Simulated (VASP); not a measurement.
# Rb2YInI6 (Fm-3m) in VASP: single point with PBEsol

Aim: the single point of Rb2YInI6 with PBEsol.

Program: VASP 6.6.1. These are calculated values, not measurements. Logs are shortened: lines on timing, memory, paths and dates and some standing lists are left out, and cuts for length are marked.

## 1. The cell of the first run

It takes space group Fm-3m (No. 225, cubic). Conventional cell: a = 12.422 Å, b = 12.422 Å, c = 12.422 Å, α = 90.00°, β = 90.00°, γ = 90.00°. Within 5.8 Å of Rb (site symmetry -43m) lie 12 I at 4.39 Å and 4 Y at 5.38 Å and 4 In at 5.38 Å. Within 3.9 Å of Y (site symmetry m-3m) lie 6 I at 2.98 Å. Within 4.3 Å of In (site symmetry m-3m) lie 6 I at 3.23 Å. I (site symmetry 4mm) has 1 Y at 2.98 Å and 1 In at 3.23 Å within 3.9 Å.

## 2. Single point, PBEsol

INCAR reads:

```
ALGO = Normal
EDIFF = 1E-6
ENCUT = 520
GGA = PS
ISIF = 2
ISMEAR = 0
LASPH = T
LCHARG = F
LREAL = F
LWAVE = F
NBANDS = 53
NELM = 80
PREC = Accurate
SIGMA = 0.05
```

KPOINTS reads:

```
k-points
0
Gamma
  4 4 4
```

POSCAR reads:

```
Rb2YInI6
1.0
    0.0000000000      6.2108894325      6.2108894325
    6.2108894325      0.0000000000      6.2108894325
    6.2108894325      6.2108894325      0.0000000000
Rb Y In I
2 1 1 6
Direct
    0.7500000000      0.7500000000      0.7500000000
    0.2500000000      0.2500000000      0.2500000000
    0.0000000000      0.0000000000      0.0000000000
    0.5000000000      0.5000000000      0.5000000000
    0.7601960277      0.2398039723      0.2398039723
    0.2398039723      0.2398039723      0.7601960277
    0.2398039723      0.7601960277      0.7601960277
    0.2398039723      0.7601960277      0.2398039723
    0.7601960277      0.2398039723      0.7601960277
    0.7601960277      0.7601960277      0.2398039723
```

Potentials or basis: VASP PAW PBE potentials, release 64 (Rb_sv, Y_sv, In_d, I).

Launch:

```console
> cat potpaw_PBE.64/Rb_sv/POTCAR potpaw_PBE.64/Y_sv/POTCAR potpaw_PBE.64/In_d/POTCAR potpaw_PBE.64/I/POTCAR > POTCAR
> mpirun -np 1 vasp_std > vasp.out
```

OUTCAR:

```text
EDIFF = 1E-6
   ENCUT = 520
   GGA = PS
   ISIF = 2
   ISMEAR = 0
   LASPH = T
   LREAL = F
   NELM = 80
   PREC = Accurate

 ion  position               nearest neighbor table
   1  0.750  0.750  0.750-   7 4.39   9 4.39  10 4.39  10 4.39   6 4.39   9 4.39   6 4.39   7 4.39
                             5 4.39   5 4.39   8 4.39   8 4.39
   2  0.250  0.250  0.250-   5 4.39  10 4.39   8 4.39  10 4.39   6 4.39   5 4.39   6 4.39   8 4.39
                             9 4.39   7 4.39   9 4.39   7 4.39
   3  0.000  0.000  0.000-   5 2.98   6 2.98   7 2.98   8 2.98   9 2.98  10 2.98
   4  0.500  0.500  0.500-   5 3.23   6 3.23   7 3.23   8 3.23   9 3.23  10 3.23
   5  0.760  0.240  0.240-   3 2.98   4 3.23   2 4.39   2 4.39   1 4.39   1 4.39
   6  0.240  0.240  0.760-   3 2.98   4 3.23   2 4.39   1 4.39   1 4.39   2 4.39
   7  0.240  0.760  0.760-   3 2.98   4 3.23   1 4.39   1 4.39   2 4.39   2 4.39
   8  0.240  0.760  0.240-   3 2.98   4 3.23   2 4.39   2 4.39   1 4.39   1 4.39
   9  0.760  0.240  0.760-   3 2.98   4 3.23   1 4.39   1 4.39   2 4.39   2 4.39
  10  0.760  0.760  0.240-   3 2.98   4 3.23   1 4.39   1 4.39   2 4.39   2 4.39

  LATTYP: Found a face centered cubic cell.
 ALAT       =    12.4217788650

  Lattice vectors:

 A1 = (   0.0000000000,   6.2108894325,   6.2108894325)
 A2 = (   6.2108894325,   0.0000000000,   6.2108894325)
 A3 = (   6.2108894325,   6.2108894325,   0.0000000000)

Analysis of symmetry for initial positions (statically):
=====================================================================
 Subroutine PRICEL returns:
 Original cell was already a primitive cell.

 Routine SETGRP: Setting up the symmetry group for a
 face centered cubic supercell.

 Subroutine GETGRP returns: Found 48 space group operations
 (whereof 48 operations were pure point group operations)
 out of a pool of 48 trial point group operations.

The static configuration has the point symmetry O_h .

Analysis of symmetry for dynamics (positions and initial velocities):
=====================================================================
 Subroutine PRICEL returns:
 Original cell was already a primitive cell.

 Routine SETGRP: Setting up the symmetry group for a
 face centered cubic supercell.

 Subroutine GETGRP returns: Found 48 space group operations
 (whereof 48 operations were pure point group operations)
 out of a pool of 48 trial point group operations.

The dynamic configuration has the point symmetry O_h .

 Subroutine INISYM returns: Found 48 space group operations
 (whereof 48 operations are pure point group operations),
 and found     1 'primitive' translations

----------------------------------------------------------------------------------------

                                     Primitive cell

  volume of cell :     479.1720

  direct lattice vectors                    reciprocal lattice vectors
     0.000000000  6.210889433  6.210889433    -0.080503768  0.080503768  0.080503768
     6.210889433  0.000000000  6.210889433     0.080503768 -0.080503768  0.080503768
     6.210889433  6.210889433  0.000000000     0.080503768  0.080503768 -0.080503768

  length of vectors
     8.783524070  8.783524070  8.783524070     0.139436616  0.139436616  0.139436616

  position of ions in fractional coordinates (direct lattice)
     0.750000000  0.750000000  0.750000000
     0.250000000  0.250000000  0.250000000
     0.000000000  0.000000000  0.000000000
     0.500000000  0.500000000  0.500000000
     0.760196028  0.239803972  0.239803972
     0.239803972  0.239803972  0.760196028
     0.239803972  0.760196028  0.760196028
     0.239803972  0.760196028  0.239803972
     0.760196028  0.239803972  0.760196028
     0.760196028  0.760196028  0.239803972

  ion indices of the primitive-cell ions
   primitive index   ion index
                 1           1
                 2           2
                 3           3
                 4           4
                 5           5
                 6           6
                 7           7
                 8           8
                 9           9
                10          10

----------------------------------------------------------------------------------------

 KPOINTS: k-points

Automatic generation of k-mesh.
 Grid dimensions read from file:
 generate k-points for:    4    4    4

 Generating k-lattice:

  Cartesian coordinates                     Fractional coordinates (reciprocal lattice)
    -0.020125942  0.020125942  0.020125942     0.250000000  0.000000000  0.000000000
     0.020125942 -0.020125942  0.020125942     0.000000000  0.250000000  0.000000000
     0.020125942  0.020125942 -0.020125942     0.000000000  0.000000000  0.250000000

  Length of vectors
     0.034859154  0.034859154  0.034859154

  Shift w.r.t. Gamma in fractional coordinates (k-lattice)
     0.000000000  0.000000000  0.000000000

 Subroutine IBZKPT returns following result:
 ===========================================

 Found      8 irreducible k-points:

 Following reciprocal coordinates:
            Coordinates               Weight
  0.000000  0.000000  0.000000      1.000000
  0.250000  0.000000  0.000000      8.000000
  0.500000  0.000000  0.000000      4.000000
  0.250000  0.250000  0.000000      6.000000
  0.500000  0.250000  0.000000     24.000000
 -0.250000  0.250000  0.000000     12.000000
  0.500000  0.500000  0.000000      3.000000
 -0.250000  0.500000  0.250000      6.000000
   k-points           NKPTS =      8   k-points in BZ     NKDIM =      8   number of bands    NBANDS=     53
   number of dos      NEDOS =    301   number of ions     NIONS =     10
   total plane-waves  NPLWV = 343000
   dimension x,y,z NGX =    70 NGY =   70 NGZ =   70
   dimension x,y,z NGXF=   140 NGYF=  140 NGZF=  140
   ions per type =               2   1   1   6
   NGX,Y,Z   is equivalent  to a cutoff of  13.25, 13.25, 13.25 a.u.
   NGXF,Y,Z  is equivalent  to a cutoff of  26.50, 26.50, 26.50 a.u.
 SYSTEM =  unknown system
   PREC   = accura    normal or accurate (medium, high low for compatibility)
   ISTART =      0    job   : 0-new  1-cont  2-samecut
   ICHARG =      2    charge: 1-file 2-atom 10-const
   ISPIN  =      1    spin polarized calculation?
   LNONCOLLINEAR =      F non collinear calculations
   LSORBIT =      F    spin-orbit coupling
   LASPH  =      T    aspherical Exc in radial PAW
   ENCUT  =  520.0 eV  38.22 Ry    6.18 a.u.  16.33 16.33 16.33*2*pi/ulx,y,z
   NELM   =     80;   NELMIN=  2; NELMDL= -5     # of ELM steps
   EDIFF  = 0.1E-05   stopping-criterion for ELM
   LREAL  =      F    real-space projection
   EDIFFG = 0.1E-04   stopping-criterion for IOM
   NSW    =      0    number of steps for IOM
   IBRION =     -1    ionic relax: 0-MD 1-quasi-New 2-CG
   NFREE  =      0    steps in history (QN), initial steepest desc. (CG)
   ISIF   =      2    stress and relaxation
   ISYM   =      2    0-nonsym 1-usesym 2-fastsym
   POTIM  = 0.5000    time-step for ionic-motion
   TEBEG  =    0.0;   TEEND  =   0.0 temperature during run
   PSTRESS=    0.0 pullay stress
   NELECT =      84.0000    total number of electrons
   NUPDOWN=      -1.0000    fix difference up-down
   EMIN   =  10.00;   EMAX   =-10.00  energy-range for DOS
   EFERMI =   0.00;   METHOD = LEGACY
   ISMEAR =     0;   SIGMA  =   0.05  broadening in eV -4-tet -1-fermi 0-gaus
   EFERMI_NEDOS =   21; number of points for ismear=-14 and -15
   IALGO  =     38    algorithm
   IMIX   =      4    mixing-type and parameters
     AMIX     =   0.40;   BMIX     =  1.00
     AMIX_MAG =   1.60;   BMIX_MAG =  1.00
  volume/ion in A,a.u.               =      47.92       323.36
  Fermi-wavevector in a.u.,A,eV,Ry     =   0.916229  1.731422 11.421764  0.839476
  Thomas-Fermi vector in A             =   2.041061
   LORBIT       =      0    0 simple, 1 ext, 2 COOP (PROOUT), +10 PAW based schemes
   GGA     = PS    functional components
   LHFCALC =     F    Hartree Fock is set to
   AEXX    =    0.0000 exact exchange contribution
   IVDW    =     0    specifies the selected vdW correction
   LEPSILON=     F    determine dielectric tensor
   LRPA    =     F    only Hartree local field effects (RPA)
 non-spin polarized calculation
 Gauss-broadening in eV      SIGMA  =   0.05
  energy-cutoff  :      520.00
  volume of cell :      479.17
 maximum number of plane-waves:     12939
 NGX is ok and might be reduce to    70
   NGX = 33   NGY = 33   NGZ = 33

 number of electron      84.0000010 magnetization

 Free energy of the ion-electron system (eV)
  ---------------------------------------------------
  ext. energy  EPLUGINS =         0.00000000
  ---------------------------------------------------
  free energy    TOTEN  =       -34.24748645 eV

  energy without entropy =      -34.24748645  energy(sigma->0) =      -34.24748645

 E-fermi :   1.8525     XC(G=0):  -7.3832

 val. band max:        1.4875514778   @ k =   0.5000   0.0000   0.0000
 cond. band min:       3.6033228054   @ k =   0.5000   0.0000   0.0000
 fundamental gap:      2.1157713276
 Fermi energy:         1.8525471706

 k-point     1 :       0.0000    0.0000    0.0000
  band No.  band energies     occupation
      1     -41.2180      2.00000
      2     -25.7066      2.00000
      3     -25.7064      2.00000
      4     -21.2550      2.00000
      5     -21.2550      2.00000
      6     -21.2550      2.00000
[... 45 lines left out ...]
     52       5.5734      0.00000
     53       6.0293      0.00000

 k-point     2 :       0.2500    0.0000    0.0000
  band No.  band energies     occupation
      1     -41.2180      2.00000
      2     -25.7065      2.00000
      3     -25.7064      2.00000
      4     -21.2550      2.00000
      5     -21.2550      2.00000
      6     -21.2550      2.00000
[... 45 lines left out ...]
     52       5.8769      0.00000
     53       6.3561      0.00000
[... 278 lines left out ...]
     52       6.0249      0.00000
     53       6.4775      0.00000

 k-point     8 :      -0.2500    0.5000    0.2500
  band No.  band energies     occupation
      1     -41.2180      2.00000
      2     -25.7065      2.00000
      3     -25.7065      2.00000
      4     -21.2550      2.00000
      5     -21.2550      2.00000
      6     -21.2550      2.00000
[... 45 lines left out ...]
     52       6.0749      0.00000
     53       6.4310      0.00000

------------------------ aborting loop because EDIFF is reached ----------------------------------------

  FORCE on cell =-STRESS in cart. coord.  units (eV):
  Direction    XX          YY          ZZ          XY          YZ          ZX
  --------------------------------------------------------------------------------------
  -------------------------------------------------------------------------------------
  Total        0.0085003      0.0085003      0.0085003     -0.0000000     -0.0000000     -0.0000000
  in kB        0.0284218      0.0284218      0.0284218     -0.0000000     -0.0000000     -0.0000000
  external PRESSURE =       0.0284218 kB  Pullay stress =       0.0000000 kB

 VOLUME and BASIS-vectors are now :
 -----------------------------------------------------------------------------
  energy-cutoff  :      520.00
  volume of cell :      479.17
      direct lattice vectors                 reciprocal lattice vectors
     0.000000000  6.210889433  6.210889433    -0.080503768  0.080503768  0.080503768
     6.210889433  0.000000000  6.210889433     0.080503768 -0.080503768  0.080503768
     6.210889433  6.210889433  0.000000000     0.080503768  0.080503768 -0.080503768

 POSITION                                       TOTAL-FORCE (eV/Angst)
 -----------------------------------------------------------------------------------
      9.31633      9.31633      9.31633         0.000000     -0.000000      0.000000
      3.10544      3.10544      3.10544        -0.000000     -0.000000     -0.000000
      0.00000      0.00000      0.00000         0.000000     -0.000000      0.000000
      6.21089      6.21089      6.21089         0.000000     -0.000000     -0.000000
      2.97879      6.21089      6.21089         0.001265     -0.000000      0.000000
      6.21089      6.21089      2.97879         0.000000     -0.000000      0.001265
      9.44299      6.21089      6.21089        -0.001265     -0.000000      0.000000
      6.21089      2.97879      6.21089         0.000000      0.001265      0.000000
      6.21089      9.44299      6.21089         0.000000     -0.001265      0.000000
      6.21089      6.21089      9.44299         0.000000     -0.000000     -0.001265
 -----------------------------------------------------------------------------------
    total drift:                                0.000000      0.000000      0.000000

  FREE ENERGIE OF THE ION-ELECTRON SYSTEM (eV)
  ---------------------------------------------------
  free  energy   TOTEN  =       -34.2474864473 eV

  energy  without entropy=      -34.2474864473  energy(sigma->0) =      -34.24748645
```

Run time: 12 min. Hardware: 1 thread of AMD EPYC, shared host; peak memory 0.75 GiB.

What came out:

| Item | Value |
| --- | --- |
| Free energy | -34.2475 eV |
| Pressure | 0.0 GPa |
| Band gap on the k mesh | 2.12 eV, direct |

Caveat: the PAW data sets were made with another functional, which shifts forces and pressure a little; spin-orbit coupling is left out, which moves the levels of the heavy elements.
